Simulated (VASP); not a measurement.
# PbS: optical spectrum of independent particles, by functional and spin-orbit coupling

PbS, R3m (no. 160), 2 atoms in the cell.

| Functional | Spin-orbit coupling | Setting moved in this group | Its value here | ε at zero frequency, electronic | Main absorption peak (eV) | Refractive index at 633 nm | Refractive index at 1064 nm | Peak of the loss function (eV) | Time (s) |
|---|---|---|---|---|---|---|---|---|---|
| PBE | no | xc | PBE | 22.08 | 3.01 | 5.26 | 4.07 | 15.9 | 5.9 |
| LDA | no | xc | LDA | 37.46 | 2.89 | 4.47 | 4.31 | 15.9 | 4.5 |
| PBEsol | no | xc | PBEsol | 30.07 | 2.95 | 5.11 | 4.20 | 15.9 | 6.3 |
| r2SCAN | no | xc | r2SCAN | 14.99 | 3.26 | 4.75 | 3.65 | 16.6 | 31 |
| TB-mBJ | no | xc | TB-mBJ | ? | ? | ? | ? | ? | 39 |
| TPSS | no | xc | TPSS | 20.97 | 3.13 | 5.29 | 3.90 | 16.2 | 34 |
| PBE | yes | soc | yes | 228.06 | – | 2.96 | 4.14 | 16.0 | 36 |

What would be expected in the open row?

Answer: ε at zero frequency, electronic: 11.03, Main absorption peak (eV): 3.54, Refractive index at 633 nm: 3.85, Refractive index at 1064 nm: 3.48, Peak of the loss function (eV): 16.5.

Limits: in 6 of the 7 rows: spin-orbit coupling is left out; with these heavy atoms it splits the band edges and lowers gap and onset; The 6×6×6 mesh is coarse for a spectrum: peaks stand apart that a denser mesh merges, and ε at zero frequency can be far too high in small-gap crystals.

## Input of the first row

INCAR:
```
PREC = Accurate ; ENCUT = 300
ISMEAR = 0 ; SIGMA = 0.02
EDIFF = 1E-7 ; LASPH = T
KPAR = 4 ; LWAVE = T
LCHARG = F ; LOPTICS = T
ALGO = Normal ; NBANDS = 26
NEDOS = 2000 ; CSHIFT = 0.1
GGA = PE
```

KPOINTS:
```
k-points
0
Gamma
  6 6 6
```

POSCAR:
```
PbS
1.0
    2.1126617058      1.2197458045      3.4519162518
   -2.1126617058      1.2197458045      3.4519162518
    0.0000000000     -2.4394916091      3.4519162518
Pb S
1 1
Direct
    0.9805657800      0.9805657800      0.9805657800
    0.4750355500      0.4750355500      0.4750355500
```

Commands:
```
cat potpaw_PBE.64/Pb_d/POTCAR potpaw_PBE.64/S/POTCAR > POTCAR
mpirun -np 4 vasp_std > vasp.out
```

INCAR of the last row against that of the first:
```
- NBANDS = 26
+ NBANDS = 52
+ LSORBIT = T
+ MAGMOM = 6*0
+ GGA_COMPAT = F
```

VASP 6.6.1 took 5.9 s on 4 cores (AMD EPYC 9R45 (Zen 5)), a shared host.
